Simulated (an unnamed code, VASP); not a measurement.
# SnO2 (Pnnm): VASP beside the unnamed code, part 2 of 3

One calculation is typed for both programs; each brings its own data sets. How far apart do they land? Of the first pair: The cell is taken from a series of runs on this material, whose earlier steps may have relaxed, scaled, displaced or heated it; both programs get it as it stands.

VASP 6.6.1 and the unnamed code.

So far: Set-up; the unnamed code: single point, PBEsol, pair 1; VASP: single point, PBEsol, pair 1.

## 3. VASP: single point, PBEsol, pair 1 (continued)

Level of this step: PBEsol; plane waves and PAW (Sn_d, O) (VASP).

Numbers of over 12 decimals in the logs are rounded to 6 here.

Parts of OUTCAR (step 3):

```text
ion  position               nearest neighbor table
   1  0.500  0.500  0.500-   4 2.07   5 2.07   3 2.07   6 2.07   3 2.07   6 2.07   2 3.73   2 3.73
                             2 3.73   2 3.73   2 3.73   2 3.73   2 3.73   2 3.73
   2  0.000  0.000  0.000-   3 2.07   6 2.07   5 2.07   4 2.07   4 2.07   5 2.07   1 3.73   1 3.73
                             1 3.73   1 3.73   1 3.73   1 3.73   1 3.73   1 3.73
   3  0.306  0.306  0.000-   2 2.07   1 2.07   1 2.07
   4  0.806  0.194  0.500-   1 2.07   2 2.07   2 2.07
   5  0.194  0.806  0.500-   1 2.07   2 2.07   2 2.07
   6  0.694  0.694  0.000-   2 2.07   1 2.07   1 2.07

  LATTYP: Found a simple orthorhombic cell.
 ALAT       =     3.2113795800
 B/A-ratio  =     1.4848114622
 C/A-ratio  =     1.4850115258

 Subroutine GETGRP returns: Found  8 space group operations
 (whereof  4 operations were pure point group operations)

The static configuration has the point symmetry C_2h.
 The point group associated with its full space group is D_2h.

   k-points           NKPTS =     96   k-points in BZ     NKDIM =     96   number of bands    NBANDS=     32

   dimension x,y,z NGX =    36 NGY =   36 NGZ =   24
   dimension x,y,z NGXF=    72 NGYF=   72 NGZF=   48

   ENCUT  =  520.0 eV  38.22 Ry    6.18 a.u.   8.87  8.87  5.97*2*pi/ulx,y,z

   NELECT =      52.0000    total number of electrons

 k-points in reciprocal lattice and weights: Points of the shifted mesh
   0.12500000  0.12500000  0.08333333       0.010
   0.12500000  0.12500000  0.25000000       0.010
   0.12500000  0.12500000  0.41666667       0.010
   0.12500000  0.12500000  0.58333333       0.010
   0.12500000  0.12500000  0.75000000       0.010
   0.12500000  0.12500000  0.91666667       0.010
   0.12500000  0.37500000  0.08333333       0.010
   0.12500000  0.37500000  0.25000000       0.010
   0.12500000  0.37500000  0.41666667       0.010
[...]
0.87500000  0.87500000  0.75000000       0.010
   0.87500000  0.87500000  0.91666667       0.010

 average (electrostatic) potential at core
       1 -99.4180       2 -99.4180       3 -68.0660       4 -68.0660       5 -68.0660
       6 -68.0660

 E-fermi :   6.7164

 k-point     1 :       0.1250    0.1250    0.0833
  band No.  band energies     occupation
    ...
     22       4.2217      2.00000
     23       4.3323      2.00000
     24       4.6472      2.00000
     25       5.0165      2.00000
     26       5.6068      2.00000
     27       7.8260      0.00000
     28      11.5326      0.00000
     29      12.3050      0.00000
     30      12.3359      0.00000
     31      15.4743      0.00000
    ...

 k-point     2 :       0.1250    0.1250    0.2500
  band No.  band energies     occupation
    ...
     22       3.4803      2.00000
     23       3.8546      2.00000
     24       4.8892      2.00000
     25       4.9327      2.00000
     26       5.2890      2.00000
     27       9.5255      0.00000
     28      12.2544      0.00000
     29      13.8959      0.00000
     30      14.0091      0.00000
     31      14.3778      0.00000
    ...

 k-point     3 :       0.1250    0.1250    0.4167
  band No.  band energies     occupation
    ...
     22       3.9181      2.00000
     23       3.9249      2.00000
     24       4.6213      2.00000
     25       4.6217      2.00000
     26       4.6707      2.00000
     27      11.1049      0.00000
     28      12.1146      0.00000
     29      14.1384      0.00000
     30      15.3506      0.00000
     31      15.6823      0.00000
    ...

  Total        0.2913418      0.2880400      0.4570455      0.0000000      0.0000000      0.0000000
  in kB        6.3920084      6.3195670     10.0275292      0.0000000      0.0000000      0.0000000
  external PRESSURE =       7.5797015 kB  Pullay stress =       0.0000000 kB

  energy-cutoff  :      520.00
  volume of cell :       73.03
      direct lattice vectors                 reciprocal lattice vectors
     4.768293210  0.000000000  0.000000000     0.209718647  0.000000000  0.000000000
     0.000000000  4.768935690  0.000000000     0.000000000  0.209690393  0.000000000
     0.000000000  0.000000000  3.211379580     0.000000000  0.000000000  0.311392651

 POSITION                                       TOTAL-FORCE (eV/Angst)
 -----------------------------------------------------------------------------------
      2.38415      2.38447      1.60569         0.000000      0.000000      0.000000
      0.00000      0.00000      0.00000         0.000000      0.000000      0.000000
      1.46030      1.46092      0.00000        -0.014173     -0.014294     -0.000000
      3.84444      0.92355      1.60569        -0.014173      0.014294     -0.000000
      0.92385      3.84539      1.60569         0.014173     -0.014294      0.000000
      3.30800      3.30802      0.00000         0.014173      0.014294      0.000000
 -----------------------------------------------------------------------------------
    total drift:                                0.000000      0.000000      0.000000

  FREE ENERGIE OF THE ION-ELECTRON SYSTEM (eV)
  ---------------------------------------------------
  free  energy   TOTEN  =       -39.6707771740 eV

  energy  without entropy=      -39.6707771740  energy(sigma->0) =      -39.67077717

 total charge
# of ion       s       p       d       tot
------------------------------------------
    1        0.884   1.086  10.369  12.339
    2        0.884   1.086  10.369  12.339
    3        1.556   3.482   0.000   5.038
    4        1.556   3.482   0.000   5.038
    5        1.556   3.482   0.000   5.038
    6        1.556   3.482   0.000   5.038
--------------------------------------------------
tot          7.992  16.100  20.738  44.830

[... 3 further parts left out ...]
```

The run ends at a pressure of 0.76 GPa, with forces up to 0.020 eV/Å.

## 4. Differences

Known differences besides the potentials themselves: the cutoff is 420 eV in the unnamed code and 520 eV in VASP; the unnamed code makes its cores anew for this functional, VASP keeps those of its PBE data sets. Total energies have different zeros and are not compared.

Both answers:

| quantity | unnamed code | VASP | difference |
| --- | --- | --- | --- |
| gap on the k mesh (eV) | 2.222 | 2.219 | +0.003 |

The largest component of a force difference here is 14 meV/Å. A gap on the mesh is an upper bound, since the band edges may lie between its points.

## 5. The unnamed code: single point, PBEsol, pair 2

A single point takes one fixed geometry, so differences don't come from the geometry; what else differs is listed under the comparison.

The cell is taken from a series of runs on this material, whose earlier steps may have relaxed, scaled, displaced or heated it; both programs get it as it stands.

Contents of input.yaml:

```yaml
crystal:
  lattice:
    - [4.7682932052, 0.0, 0.0]
    - [0.0, 4.7689356946, 0.0]
    - [0.0, 0.0, 3.2113795798]
  atoms:
    - { symbol: Sn, position: [0.5, 0.5, 0.5] }
    - { symbol: Sn, position: [0.0, 0.0, 0.0] }
    - { symbol: O, position: [0.306251197, 0.3063409196, 0.0] }
    - { symbol: O, position: [0.806251197, 0.1936590804, 0.5] }
    - { symbol: O, position: [0.193748803, 0.8063409196, 0.5] }
    - { symbol: O, position: [0.693748803, 0.6936590804, 0.0] }
basis:
  ecutwfc: 420
  xc_grid: 2
hamiltonian:
  xc: pbesol
  pseudopotentials: { kind: paw, paw: { folder: soft_1 }, xc_functional: pbe }
kpoints:
  mp_grid: { grid: [6, 6, 9] }
scf:
  occupations: { method: fermi_dirac, width: 0.01 }
  max_iter: 80
```

Started as:

```sh
dft run input.yaml --threads 4 --pin off --max-ram 7536MiB --backend cpu --events-out ev --progress --plain --runs-dir out
```

The log of the run:

```text
[...]
Crystal: 6 atoms, lattice volume = 73.026 Å³
Basis set: ecut = 420 eV, 1435 PW (Γ), exchange–correlation on 64×64×48 points (8 copies of the dense FFT grid, shifted against one another)
Bands: 32, of which v1, the nominal top of the filled ones, is band 26 counted from 1 (25 counted from 0)
Symmetry: 8 space group operations
[...]
k-points: 80 of 324
[...]
SCF iter   7: F=-14143.237436 eV  HF=-14143.237436 eV  |F-HF|=3.94e-9  |Δ(HF+E_count)|=   5.27e-8  Δρ=1.04e-5  dr2=8.39e-8  ethr=1.92e-10  ⟨swp⟩=1.8  Hψ=7159  notcnv=0
SCF 1 converged in 7 iterations: F = -14143.237436 eV  dr2 = 8.39e-8
[...]
SCF converged after 7 iterations
Free energy (F): -14143.237436 eV
[...]
Internal energy: -14143.237436 eV  (E = F + TS)
E sigma→0 (E₀):  -14143.237436 eV
Fermi energy:    9.590168 eV
[...]
```

The job ended after 1.9 s (4 threads of Arm Neoverse V2, shared host; peak memory 0.38 GiB).

## 6. VASP: single point, PBEsol, pair 2

The same cell, functional, mesh and smearing now go to VASP, with its own data sets.

Contents of INCAR:

```
SYSTEM = SnO2
PREC = Accurate
ENCUT = 520
EDIFF = 1E-06
NELM = 120
ISMEAR = -1
SIGMA = 0.01
LREAL = .FALSE.
ALGO = Normal
GGA = PS
NBANDS = 32
LORBIT = 11
LWAVE = .FALSE.
LCHARG = .FALSE.
ISIF = 2
LASPH = .TRUE.
GGA_COMPAT = .FALSE.
EFERMI = MIDGAP
KPAR = 8
```

Contents of POSCAR:

```
SnO2
1.0
    4.7682932052      0.0000000000      0.0000000000
    0.0000000000      4.7689356946      0.0000000000
    0.0000000000      0.0000000000      3.2113795798
Sn O
2 4
Direct
    0.5000000000      0.5000000000      0.5000000000
    0.0000000000      0.0000000000      0.0000000000
    0.3062511970      0.3063409196      0.0000000000
    0.8062511970      0.1936590804      0.5000000000
    0.1937488030      0.8063409196      0.5000000000
    0.6937488030      0.6936590804      0.0000000000
```

Contents of KPOINTS:

```
Automatic mesh
0
Gamma
6 6 9
0 0 0
```

PAW data sets: Sn_d and O (PBE family, release 64).

Started as:

```sh
mpirun -np 8 vasp_std
```

The log of the run:

```text
[banner, memory and clock lines left out]
running    8 mpi-ranks, on    1 nodes
[...]
[... a notice as in an earlier step ...]

 [... a notice as in an earlier step ...]

 LDA part: xc-table for (Slater+PW92), standard interpolation
 POSCAR, INCAR and KPOINTS ok, starting setup
[...]
entering main loop
       N       E                     dE             d eps       ncg     rms          rms(c)
DAV:   1     0.629767956590E+03    0.62977E+03   -0.26191E+04  5680   0.252E+03
DAV:   2     0.515296708177E+02   -0.57824E+03   -0.55337E+03  5752   0.677E+02
DAV:   3    -0.404608641595E+02   -0.91991E+02   -0.90635E+02  5928   0.220E+02
DAV:   4    -0.449904246052E+02   -0.45296E+01   -0.45115E+01  6272   0.542E+01
[...]
DAV:  12    -0.396697409723E+02   -0.24996E-05   -0.14982E-05  6896   0.261E-02    0.139E-02
DAV:  13    -0.396697377218E+02    0.32506E-05   -0.13347E-05  6560   0.516E-02    0.240E-03
DAV:  14    -0.396697378975E+02   -0.17576E-06   -0.70202E-07  3776   0.914E-03
   1 F= -.39669738E+02 E0= -.39669738E+02  d E =-.312262E-22
```

From OUTCAR (step 6):

```text
  Total        0.2855993      0.2822350      0.4495361      0.0000000      0.0000000      0.0000000
  in kB        6.2660189      6.1922050      9.8627736      0.0000000      0.0000000      0.0000000
  external PRESSURE =       7.4403325 kB  Pullay stress =       0.0000000 kB

 POSITION                                       TOTAL-FORCE (eV/Angst)
 -----------------------------------------------------------------------------------
      2.38415      2.38447      1.60569         0.000000      0.000000      0.000000
      0.00000      0.00000      0.00000         0.000000      0.000000      0.000000
      1.46030      1.46092      0.00000        -0.014070     -0.014192      0.000000
      3.84444      0.92355      1.60569        -0.014070      0.014192      0.000000
      0.92385      3.84539      1.60569         0.014070     -0.014192     -0.000000
      3.30800      3.30802      0.00000         0.014070      0.014192     -0.000000
 -----------------------------------------------------------------------------------
    total drift:                               -0.000000      0.000000      0.000000

  FREE ENERGIE OF THE ION-ELECTRON SYSTEM (eV)
  ---------------------------------------------------
  free  energy   TOTEN  =       -39.6697378975 eV

  energy  without entropy=      -39.6697378975  energy(sigma->0) =      -39.66973790

[... 3 further parts left out ...]
[key lines of the parts left out:]
E-fermi :   6.2402
```

The run ends at a pressure of 0.74 GPa, with forces up to 0.020 eV/Å.

## 7. Differences

Compared:

| quantity | unnamed code | VASP | difference |
| --- | --- | --- | --- |
| gap on the k mesh (eV) | 0.924 | 0.919 | +0.005 |

A gap on the mesh is an upper bound, since the band edges may lie between its points.

## 8. The unnamed code: relaxation, PBEsol

The two programs are compared at the cell with which this relaxation starts, whose forces are those of its first step. This pair takes another cell of the material, with 72 atoms against 6 for the pair before.

The structure compared here is the start of the unnamed-code relaxation; VASP solves that cell, so the two are compared at the walk's first step.

Contents of input.yaml:

```yaml
crystal:
  lattice:
    - [9.5365864104, 0.0, 0.0]
    - [0.0, 9.5378713891, 0.0]
    - [0.0, 0.0, 9.6341387393]
  atoms:
    - { symbol: Sn, position: [0.25, 0.25, 0.1666666667] }
    - { symbol: Sn, position: [0.0, 0.0, 0.0] }
    - { symbol: O, position: [0.1531255985, 0.1531704598, 0.0] }
    - { symbol: O, position: [0.4031255985, 0.0968295402, 0.1666666667] }
    - { symbol: O, position: [0.0968744015, 0.4031704598, 0.1666666667] }
    - { symbol: O, position: [0.3468744015, 0.3468295402, 0.0] }
    - { symbol: Sn, position: [0.25, 0.25, 0.5] }
    - { symbol: Sn, position: [0.0, 0.0, 0.3333333333] }
    - { symbol: O, position: [0.1531255985, 0.1531704598, 0.3333333333] }
    - { symbol: O, position: [0.4031255985, 0.0968295402, 0.5] }
    - { symbol: O, position: [0.0968744015, 0.4031704598, 0.5] }
    - { symbol: O, position: [0.3468744015, 0.3468295402, 0.3333333333] }
    - { symbol: Sn, position: [0.25, 0.25, 0.8333333333] }
    - { symbol: Sn, position: [0.0, 0.0, 0.6666666667] }
    - { symbol: O, position: [0.1531255985, 0.1531704598, 0.6666666667] }
    - { symbol: O, position: [0.4031255985, 0.0968295402, 0.8333333333] }
    - { symbol: O, position: [0.0968744015, 0.4031704598, 0.8333333333] }
    - { symbol: O, position: [0.3468744015, 0.3468295402, 0.6666666667] }
    - { symbol: Sn, position: [0.25, 0.75, 0.1666666667] }
    - { symbol: Sn, position: [0.0, 0.5, 0.0] }
    - { symbol: O, position: [0.1531255985, 0.6531704598, 0.0] }
    - { symbol: O, position: [0.4031255985, 0.5968295402, 0.1666666667] }
    - { symbol: O, position: [0.0968744015, 0.9031704598, 0.1666666667] }
    - { symbol: O, position: [0.3468744015, 0.8468295402, 0.0] }
    - { symbol: Sn, position: [0.25, 0.75, 0.5] }
    - { symbol: Sn, position: [0.0, 0.5, 0.3333333333] }
    - { symbol: O, position: [0.1531255985, 0.6531704598, 0.3333333333] }
    - { symbol: O, position: [0.4031255985, 0.5968295402, 0.5] }
    - { symbol: O, position: [0.0968744015, 0.9031704598, 0.5] }
    - { symbol: O, position: [0.3468744015, 0.8468295402, 0.3333333333] }
    - { symbol: Sn, position: [0.25, 0.75, 0.8333333333] }
    - { symbol: Sn, position: [0.0, 0.5, 0.6666666667] }
    - { symbol: O, position: [0.1531255985, 0.6531704598, 0.6666666667] }
    - { symbol: O, position: [0.4031255985, 0.5968295402, 0.8333333333] }
    - { symbol: O, position: [0.0968744015, 0.9031704598, 0.8333333333] }
    - { symbol: O, position: [0.3468744015, 0.8468295402, 0.6666666667] }
    - { symbol: Sn, position: [0.75, 0.25, 0.1666666667] }
    - { symbol: Sn, position: [0.5, 0.0, 0.0] }
    - { symbol: O, position: [0.6531255985, 0.1531704598, 0.0] }
    - { symbol: O, position: [0.9031255985, 0.0968295402, 0.1666666667] }
    - { symbol: O, position: [0.5968744015, 0.4031704598, 0.1666666667] }
    - { symbol: O, position: [0.8468744015, 0.3468295402, 0.0] }
    - { symbol: Sn, position: [0.75, 0.25, 0.5] }
    - { symbol: Sn, position: [0.5, 0.0, 0.3333333333] }
    - { symbol: O, position: [0.6531255985, 0.1531704598, 0.3333333333] }
    - { symbol: O, position: [0.9031255985, 0.0968295402, 0.5] }
    - { symbol: O, position: [0.5968744015, 0.4031704598, 0.5] }
    - { symbol: O, position: [0.8468744015, 0.3468295402, 0.3333333333] }
    - { symbol: Sn, position: [0.75, 0.25, 0.8333333333] }
    - { symbol: Sn, position: [0.5, 0.0, 0.6666666667] }
    - { symbol: O, position: [0.6531255985, 0.1531704598, 0.6666666667] }
    - { symbol: O, position: [0.9031255985, 0.0968295402, 0.8333333333] }
    - { symbol: O, position: [0.5968744015, 0.4031704598, 0.8333333333] }
    - { symbol: O, position: [0.8468744015, 0.3468295402, 0.6666666667] }
    - { symbol: Sn, position: [0.75, 0.75, 0.1666666667] }
    - { symbol: Sn, position: [0.5, 0.5, 0.0] }
    - { symbol: O, position: [0.6531255985, 0.6531704598, 0.0] }
    - { symbol: O, position: [0.9031255985, 0.5968295402, 0.1666666667] }
    - { symbol: O, position: [0.5968744015, 0.9031704598, 0.1666666667] }
    - { symbol: O, position: [0.8468744015, 0.8468295402, 0.0] }
    - { symbol: Sn, position: [0.75, 0.75, 0.5] }
    - { symbol: Sn, position: [0.5, 0.5, 0.3333333333] }
    - { symbol: O, position: [0.6531255985, 0.6531704598, 0.3333333333] }
    - { symbol: O, position: [0.9031255985, 0.5968295402, 0.5] }
    - { symbol: O, position: [0.5968744015, 0.9031704598, 0.5] }
    - { symbol: O, position: [0.8468744015, 0.8468295402, 0.3333333333] }
    - { symbol: Sn, position: [0.75, 0.75, 0.8333333333] }
    - { symbol: Sn, position: [0.5, 0.5, 0.6666666667] }
    - { symbol: O, position: [0.6531255985, 0.6531704598, 0.6666666667] }
    - { symbol: O, position: [0.9031255985, 0.5968295402, 0.8333333333] }
    - { symbol: O, position: [0.5968744015, 0.9031704598, 0.8333333333] }
    - { symbol: O, position: [0.8468744015, 0.8468295402, 0.6666666667] }
basis:
  ecutwfc: 420
  xc_grid: 2
hamiltonian:
  xc: pbesol
  pseudopotentials: { kind: paw, paw: { folder: soft_1 }, xc_functional: pbe }
kpoints:
  mp_grid: { grid: [1, 1, 1], shift: [0.25, 0.25, 0.25] }
scf:
  occupations: { method: fermi_dirac, width: 0.01 }
  max_iter: 80
output:
  forces: true
relax:
  f_tol: 0.01
  max_steps: 120
  random_displacement: { amplitude: 0.08, seed: 9449 }
checkpoint:
  write: "../pristine.rattled.run"
  compress: false
  write_wavefunctions: false
  write_every: 100000
```

Started as:

```sh
dft run input.yaml --threads 4 --pin off --max-ram 7536MiB --backend cpu --events-out ev --progress --plain --runs-dir out
```

The log of the run:

```text
[...]
Crystal: 72 atoms, lattice volume = 876.309 Å³
Basis set: ecut = 420 eV, 17113 PW (Γ), exchange–correlation on 128×128×144 points (8 copies of the dense FFT grid, shifted against one another)
Bands: 384, of which v1, the nominal top of the filled ones, is band 312 counted from 1 (311 counted from 0)
Symmetry: 1 space group operations
k-points: 1
[...]
SCF iter   1: F=—  HF=-169721.816621 eV  |F-HF|=—  |Δ(HF+E_count)|=         —  Δρ=6.97e-2  dr2=3.20e1  ethr=3.10e-3  ⟨swp⟩=5.0  Hψ=1394  notcnv=0  defer=49
[...]
- { symbol: Sn, position: [0.250555, 0.750985, 0.167036] }
    - { symbol: Sn, position: [0.000558642, 0.500985, 0.000372012] }
[...]
- { symbol: Sn, position: [0.750553, 0.750989, 0.500368] }
    - { symbol: Sn, position: [0.500553, 0.500978, 0.333704] }
[...]
- { symbol: Sn, position: [0.750555, 0.750987, 0.833701] }
    - { symbol: Sn, position: [0.500550, 0.500989, 0.667037] }
    - { symbol: O, position: [0.653655, 0.654158, 0.667037] }
    - { symbol: O, position: [0.903680, 0.597795, 0.833706] }
    - { symbol: O, position: [0.597433, 0.904180, 0.833701] }
    - { symbol: O, position: [0.847450, 0.847820, 0.667032] }
```

Run time: 1.7 min. Hardware: 4 threads of Arm Neoverse V2, shared host; peak memory 1.8 GiB.

[end of part 2 of 3]

[Lines on the potential files, build, host, timing and source positions are cut from VASP's logs without a mark.]

[Logs are printed without paths, hosts, clocks, repeated set-up lines and the standing remarks that a program may print on its own settings, such as how far it seeks lower states.]

[Hosts, paths, dates, database ids (printed as entryN), source tags and the programs' standing remarks are cut or masked in the printed files.]

[VASP runs that did not converge can be left out without a line of their own.]
